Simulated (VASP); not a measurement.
# The (1 0 0) face of GaNi: what the settings do to the level below the vacuum, part 5 of 6

Aim: find which settings matter for a slab model of the (1 0 0) face of GaNi, and what they cost. The start is a cell from a database of measured crystal structures.

VASP 6.6.1, plane waves and PAW; the level of theory is named at each step.

So far, highest filled level below the vacuum (eV): step 2 (the base run) 4.45; step 11 (a lower cutoff, ENCUT 270) 4.51; step 12 (a lower cutoff, ENCUT 360) 4.46; step 13 (another smearing width, SIGMA 0.02) 4.46; step 14 (another smearing width, SIGMA 0.4) 4.40.

The database entry behind the starting cell differs from later determinations by our own check (about 0.2 % long), so it need not match the best structure at ambient conditions.

## 16. Another level, functional LDA

This step: LDA, spin-polarised from a ferromagnetic start; plane waves and PAW (Ga_d, Ni_pv) (VASP 6.6.1).

Beside the numerical settings stands the choice of exchange and correlation.

Input file INCAR:

```
SYSTEM = Ga4Ni3
PREC = Normal
ENCUT = 450
EDIFF = 1E-06
NELM = 120
ISMEAR = 0
SIGMA = 0.05
LREAL = .FALSE.
ALGO = Normal
GGA = CA
NBANDS = 65
ISPIN = 2
MAGMOM = 0 0 0 0 1 1 1
LMAXMIX = 4
LORBIT = 11
LWAVE = .FALSE.
LCHARG = .FALSE.
KPAR = 4
IDIPOL = 3
LDIPOL = .TRUE.
DIPOL = 0.5 0.5 0.5
LVHAR = .TRUE.
LVACPOTAV = .TRUE.
```

Input file POSCAR:

```
Ga4Ni3
1.0
    2.8860000000      0.0000000000      0.0000000000
    0.0000000000      2.8860000000      0.0000000000
    0.0000000000      0.0000000000     23.6580000000
Ga Ni
4 3
Direct
    0.0000000000      0.0000000000      0.3170175000
    0.0000000000      0.0000000000      0.4390058300
    0.0000000000      0.0000000000      0.5609941700
    0.0000000000      0.0000000000      0.6829825000
    0.5000000000      0.5000000000      0.3780116700
    0.5000000000      0.5000000000      0.5000000000
    0.5000000000      0.5000000000      0.6219883300
```

Input file KPOINTS:

```
Automatic mesh
0
Gamma
9 9 1
0 0 0
```

Potentials, in the order of the species: Ga_d and Ni_pv (PBE family, release 64).

On the command line:

```console
> mpirun -np 4 vasp_std
```

The program printed:

```text
[banner, memory and clock lines left out]
running    4 mpi-ranks, on    1 nodes
 distrk:  each k-point on    1 cores,    4 groups
 distr:  one band on    1 cores,    1 groups

 POSCAR found type information on POSCAR GaNi
 POSCAR found :  2 types and       7 ions
 [... a notice as in an earlier step ...]

 LDA part: xc-table for (Slater(with rela. corr.)+CA(PZ))
 , standard interpolation
 POSCAR, INCAR and KPOINTS ok, starting setup
 FFT: planning ... GRIDC
 FFT: planning ... GRID_SOFT
 FFT: planning ... GRID
 WAVECAR not read
 entering main loop
       N       E                     dE             d eps       ncg     rms          rms(c)
DAV:   1     0.117507427903E+04    0.11751E+04   -0.51904E+04  4965   0.222E+03
DAV:   2     0.128643273116E+03   -0.10464E+04   -0.10050E+04  3948   0.740E+02
DAV:   3    -0.298140241523E+02   -0.15846E+03   -0.15366E+03  4459   0.235E+02
DAV:   4    -0.387614724280E+02   -0.89474E+01   -0.88766E+01  4661   0.574E+01
DAV:   5    -0.390273158415E+02   -0.26584E+00   -0.26560E+00  4880   0.102E+01    0.199E+01
DAV:   6    -0.430143474467E+02   -0.39870E+01   -0.53789E+01  4304   0.637E+01    0.304E+01
DAV:   7    -0.356813531296E+02    0.73330E+01   -0.15623E+01  4612   0.416E+01    0.627E+00
DAV:   8    -0.357690068662E+02   -0.87654E-01   -0.38733E+00  5170   0.211E+01    0.778E+00
DAV:   9    -0.354605061351E+02    0.30850E+00   -0.14256E+00  4675   0.122E+01    0.307E+00
DAV:  10    -0.354274699426E+02    0.33036E-01   -0.25429E-01  4672   0.357E+00    0.209E+00
DAV:  11    -0.354623257812E+02   -0.34856E-01   -0.85898E-02  4554   0.359E+00    0.171E+00
DAV:  12    -0.355020730186E+02   -0.39747E-01   -0.11577E-01  5037   0.541E+00    0.163E+00
DAV:  13    -0.355323748884E+02   -0.30302E-01   -0.84690E-02  4983   0.285E+00    0.891E-01
DAV:  14    -0.355538732484E+02   -0.21498E-01   -0.13660E-02  4499   0.169E+00    0.565E-01
DAV:  15    -0.355784725038E+02   -0.24599E-01   -0.12668E-02  4136   0.600E-01    0.330E-01
DAV:  16    -0.355808159766E+02   -0.23435E-02   -0.15800E-03  4356   0.504E-01    0.185E-01
DAV:  17    -0.355835319105E+02   -0.27159E-02   -0.13815E-03  4309   0.266E-01    0.965E-02
DAV:  18    -0.355848633993E+02   -0.13315E-02   -0.58035E-04  4308   0.219E-01    0.644E-02
DAV:  19    -0.355859716181E+02   -0.11082E-02   -0.25891E-04  4364   0.653E-02    0.481E-02
DAV:  20    -0.355872033260E+02   -0.12317E-02   -0.26298E-04  3815   0.614E-02    0.347E-02
DAV:  21    -0.355878468402E+02   -0.64351E-03   -0.97063E-05  4191   0.619E-02    0.322E-02
DAV:  22    -0.355881066005E+02   -0.25976E-03   -0.69287E-05  3850   0.511E-02    0.143E-02
DAV:  23    -0.355881505158E+02   -0.43915E-04   -0.10025E-05  3585   0.124E-02    0.896E-03
DAV:  24    -0.355881711113E+02   -0.20595E-04   -0.23636E-06  2917   0.965E-03    0.512E-03
DAV:  25    -0.355881847700E+02   -0.13659E-04   -0.11127E-06  2742   0.470E-03    0.325E-03
DAV:  26    -0.355881989359E+02   -0.14166E-04   -0.15003E-06  2709   0.451E-03    0.166E-03
DAV:  27    -0.355882074052E+02   -0.84693E-05   -0.13338E-06  2718   0.406E-03    0.981E-04
DAV:  28    -0.355882104518E+02   -0.30466E-05   -0.37350E-07  2541   0.334E-03    0.703E-04
DAV:  29    -0.355882117484E+02   -0.12966E-05   -0.14918E-07  2469   0.261E-03    0.342E-04
DAV:  30    -0.355882122159E+02   -0.46756E-06   -0.61952E-08  2509   0.184E-03
 [... a notice as in an earlier step ...]

   1 F= -.35588212E+02 E0= -.35585533E+02  d E =-.535862E-02  mag=     0.0000
```

Wall time 41 s (4 MPI ranks of Intel Xeon 6975P-C (Granite Rapids), shared host); peak memory 1.2 GiB.

From OUTCAR (step 16):

```text
   NELECT =     100.0000    total number of electrons

 E-fermi :   1.0654

 spin component 1
 k-point     1 :       0.0000    0.0000    0.0000
  band No.  band energies     occupation
    ...
     46      -0.3365      1.00000
     47      -0.3364      1.00000
     48      -0.2972      1.00000
     49       0.3763      1.00000
     50       0.5416      1.00000
     51       1.8305      0.00000
     52       3.8590      0.00000
     53       5.3880      0.00000
     54       5.9207      0.00000
     55       6.4228      0.00000
    ...

 k-point     2 :       0.1111    0.0000    0.0000
  band No.  band energies     occupation
    ...
     46      -0.4311      1.00000
     47      -0.3787      1.00000
     48      -0.3614      1.00000
     49       0.3989      1.00000
     50       0.6744      1.00000
     51       2.0874      0.00000
     52       4.1446      0.00000
     53       4.7318      0.00000
     54       5.6036      0.00000
     55       5.7390      0.00000
    ...

  Total       -5.4132466     -5.4132466     -2.6417149      0.0000000     -0.0000000      0.0000000
  in kB      -44.0146965    -44.0146965    -21.4795831      0.0000000     -0.0000000      0.0000000
  external PRESSURE =     -36.5029920 kB  Pullay stress =       0.0000000 kB

 POSITION                                       TOTAL-FORCE (eV/Angst)
 -----------------------------------------------------------------------------------
      0.00000      0.00000      7.50000         0.000000      0.000000      0.172891
      0.00000      0.00000     10.38600         0.000000      0.000000     -0.036891
      0.00000      0.00000     13.27200         0.000000      0.000000      0.036891
      0.00000      0.00000     16.15800         0.000000      0.000000     -0.172891
      1.44300      1.44300      8.94300        -0.000000     -0.000000      0.134670
      1.44300      1.44300     11.82900         0.000000      0.000000     -0.000000
      1.44300      1.44300     14.71500         0.000000     -0.000000     -0.134670
 -----------------------------------------------------------------------------------
    total drift:                                0.000000      0.000000      0.000000

  FREE ENERGIE OF THE ION-ELECTRON SYSTEM (eV)
  ---------------------------------------------------
  free  energy   TOTEN  =       -35.5882122159 eV

  energy  without entropy=      -35.5828535973  energy(sigma->0) =      -35.58553291

 vacuum level on the upper side and lower side of the slab         5.723         5.723

 magnetization (x)
# of ion       s       p       d       tot
------------------------------------------
    1       -0.000  -0.000  -0.000  -0.000
    2        0.000   0.000  -0.000   0.000
    3        0.000   0.000  -0.000   0.000
    4       -0.000  -0.000  -0.000  -0.000
    5       -0.000   0.000   0.000   0.000
    6       -0.000  -0.000   0.000  -0.000
    7       -0.000   0.000   0.000   0.000
--------------------------------------------------
tot         -0.000   0.000   0.000   0.000

[... 9 parts as in an earlier step ...]

[... 13 further parts left out ...]
```

The PAW data sets were made with PBE, though LDA sets exist; this is a small mismatch.

This step gave:

| Property | Result |
| --- | --- |
| electronic cycles | 30 |
| free energy (TOTEN) | -35.59 eV |
| energy at zero smearing | -35.59 eV |
| Fermi energy | 1.065 eV |
| vacuum levels | 5.723, 5.723 eV |
| work functions of the upper and lower face | 4.658, 4.658 eV |
| highest filled level below the vacuum | 4.658 eV |

Force by atom:

| atom | x (eV/Å) | y (eV/Å) | z (eV/Å) | size |
| --- | --- | --- | --- | --- |
| Ga1 | 0.000 | 0.000 | 0.173 | 0.173 |
| Ga2 | 0.000 | 0.000 | -0.037 | 0.037 |
| Ga3 | 0.000 | 0.000 | 0.037 | 0.037 |
| Ga4 | 0.000 | 0.000 | -0.173 | 0.173 |
| Ni5 | 0.000 | 0.000 | 0.135 | 0.135 |
| Ni6 | 0.000 | 0.000 | 0.000 | 0.000 |
| Ni7 | 0.000 | 0.000 | -0.135 | 0.135 |

Against the base run its depth below the vacuum changes by +0.21 eV.

## 17. Another level, functional PBE

This step: PBE, spin-polarised from a ferromagnetic start; plane waves and PAW (Ga_d, Ni_pv) (VASP 6.6.1).

Edit INCAR of step 16 so:

```diff
@@ -9,3 +9,3 @@
 ALGO = Normal
-GGA = CA
+GGA = PE
 NBANDS = 65
```

POSCAR is that of step 16.

KPOINTS is that of step 16.

On the command line:

```console
> mpirun -np 4 vasp_std
```

The program printed:

```text
[banner, memory and clock lines left out]
running    4 mpi-ranks, on    1 nodes
[...]
LDA part: xc-table for (Slater+PW92), standard interpolation
 POSCAR, INCAR and KPOINTS ok, starting setup
[...]
entering main loop
       N       E                     dE             d eps       ncg     rms          rms(c)
DAV:   1     0.117514043749E+04    0.11751E+04   -0.52049E+04  4981   0.223E+03
DAV:   2     0.134330929439E+03   -0.10408E+04   -0.99970E+03  3908   0.743E+02
DAV:   3    -0.225126256953E+02   -0.15684E+03   -0.15228E+03  4469   0.233E+02
DAV:   4    -0.312859428553E+02   -0.87733E+01   -0.87097E+01  4718   0.570E+01
[...]
DAV:  31    -0.290909808867E+02   -0.20641E-05   -0.21482E-07  2557   0.335E-03    0.597E-04
DAV:  32    -0.290909827023E+02   -0.18156E-05   -0.24971E-07  2525   0.287E-03    0.390E-04
DAV:  33    -0.290909830831E+02   -0.38083E-06   -0.87993E-08  2551   0.214E-03
 [... a notice as in an earlier step ...]

   1 F= -.29090983E+02 E0= -.29088358E+02  d E =-.524949E-02  mag=    -0.0000
```

Wall time 47 s (4 MPI ranks); peak memory 1.4 GiB; 3.1 min of CPU time.

From OUTCAR (step 17):

```text
  Total        1.2057847      1.2057847      3.2321863      0.0000000      0.0000000     -0.0000000
  in kB        9.8041434      9.8041434     26.2806608      0.0000000      0.0000000     -0.0000000
  external PRESSURE =      15.2963159 kB  Pullay stress =       0.0000000 kB

 POSITION                                       TOTAL-FORCE (eV/Angst)
 -----------------------------------------------------------------------------------
      0.00000      0.00000      7.50000        -0.000000     -0.000000     -0.469065
      0.00000      0.00000     10.38600         0.000000      0.000000     -0.029825
      0.00000      0.00000     13.27200        -0.000000      0.000000      0.029825
      0.00000      0.00000     16.15800         0.000000      0.000000      0.469065
      1.44300      1.44300      8.94300        -0.000000      0.000000      0.060396
      1.44300      1.44300     11.82900        -0.000000      0.000000     -0.000000
      1.44300      1.44300     14.71500        -0.000000      0.000000     -0.060396
 -----------------------------------------------------------------------------------
    total drift:                                0.000000      0.000000      0.000000

  FREE ENERGIE OF THE ION-ELECTRON SYSTEM (eV)
  ---------------------------------------------------
  free  energy   TOTEN  =       -29.0909830831 eV

  energy  without entropy=      -29.0857335927  energy(sigma->0) =      -29.08835834

 magnetization (x)
# of ion       s       p       d       tot
------------------------------------------
    1       -0.000  -0.000   0.000  -0.000
    2       -0.000   0.000   0.000  -0.000
    3       -0.000   0.000   0.000  -0.000
    4       -0.000  -0.000   0.000  -0.000
    5       -0.000  -0.000  -0.000  -0.000
    6       -0.000   0.000   0.000  -0.000
    7       -0.000  -0.000  -0.000  -0.000
--------------------------------------------------
tot         -0.000  -0.000  -0.000  -0.000

[... 2 parts as in an earlier step ...]

[... 1 further part left out ...]
[key lines of the parts left out:]
E-fermi :   1.4055
```

Against the base run its depth below the vacuum changes by -0.08 eV.

## 18. Another level, functional RPBE

This step: RPBE, spin-polarised from a ferromagnetic start; plane waves and PAW (Ga_d, Ni_pv) (VASP 6.6.1).

Edit INCAR of step 17 so:

```diff
@@ -9,3 +9,3 @@
 ALGO = Normal
-GGA = PE
+GGA = RP
 NBANDS = 65
```

POSCAR is that of step 17.

KPOINTS is that of step 17.

On the command line:

```console
> mpirun -np 4 vasp_std
```

The program printed:

```text
[... set-up lines as in an earlier step ...]
 entering main loop
       N       E                     dE             d eps       ncg     rms          rms(c)
DAV:   1     0.118011820849E+04    0.11801E+04   -0.52026E+04  4966   0.223E+03
DAV:   2     0.137064316410E+03   -0.10431E+04   -0.10020E+04  3908   0.744E+02
DAV:   3    -0.192604280359E+02   -0.15632E+03   -0.15173E+03  4452   0.233E+02
DAV:   4    -0.279009383317E+02   -0.86405E+01   -0.85692E+01  4679   0.562E+01
[...]
DAV:  30    -0.259544361778E+02   -0.46984E-05   -0.33100E-06  2980   0.770E-03    0.918E-04
DAV:  31    -0.259544373925E+02   -0.12147E-05   -0.11697E-06  2817   0.513E-03    0.647E-04
DAV:  32    -0.259544381613E+02   -0.76886E-06   -0.40557E-07  2566   0.305E-03
 [... a notice as in an earlier step ...]

   1 F= -.25954438E+02 E0= -.25951734E+02  d E =-.540868E-02  mag=    -0.0002
```

The job ended after 47 s (4 MPI ranks; peak memory 1.4 GiB).

Parts of OUTCAR (step 18):

```text
  Total        3.4579751      3.4579751      5.1756938      0.0000000      0.0000000      0.0000000
  in kB       28.1165328     28.1165328     42.0831727      0.0000000      0.0000000      0.0000000
  external PRESSURE =      32.7720795 kB  Pullay stress =       0.0000000 kB

 POSITION                                       TOTAL-FORCE (eV/Angst)
 -----------------------------------------------------------------------------------
      0.00000      0.00000      7.50000        -0.000000     -0.000000     -0.680294
      0.00000      0.00000     10.38600        -0.000000      0.000000     -0.023896
      0.00000      0.00000     13.27200         0.000000     -0.000000      0.023896
      0.00000      0.00000     16.15800         0.000000     -0.000000      0.680294
      1.44300      1.44300      8.94300         0.000000      0.000000      0.031725
      1.44300      1.44300     11.82900         0.000000     -0.000000      0.000000
      1.44300      1.44300     14.71500        -0.000000     -0.000000     -0.031725
 -----------------------------------------------------------------------------------
    total drift:                                0.000000      0.000000      0.000000

  FREE ENERGIE OF THE ION-ELECTRON SYSTEM (eV)
  ---------------------------------------------------
  free  energy   TOTEN  =       -25.9544381613 eV

  energy  without entropy=      -25.9490294856  energy(sigma->0) =      -25.95173382

 magnetization (x)
# of ion       s       p       d       tot
------------------------------------------
    1       -0.000  -0.000  -0.000  -0.000
    2       -0.000   0.000   0.000   0.000
    3       -0.000   0.000   0.000   0.000
    4       -0.000  -0.000  -0.000  -0.000
    5       -0.000  -0.000  -0.000  -0.000
    6       -0.000   0.000   0.000   0.000
    7       -0.000  -0.000  -0.000  -0.000
--------------------------------------------------
tot         -0.000  -0.000  -0.000  -0.000

[... 2 parts as in an earlier step ...]

[... 1 further part left out ...]
[key lines of the parts left out:]
E-fermi :   1.5416
```

Against the base run its depth below the vacuum changes by -0.21 eV.

[end of part 5 of 6]

[Lines on the potential files, build, host, timing and source positions are cut from VASP's logs without a mark.]

[Logs are printed without paths, hosts, clocks, repeated set-up lines and the standing remarks that a program may print on its own settings, such as how far it seeks lower states.]

[Hosts, paths, dates, database ids (printed as entryN), source tags and the programs' standing remarks are cut or masked in the printed files.]

[In band tables of VASP the shares of atoms and orbitals are scaled to a sum of 1 inside the atoms' spheres.]

[Runs that stopped without an error message from VASP are left out.]
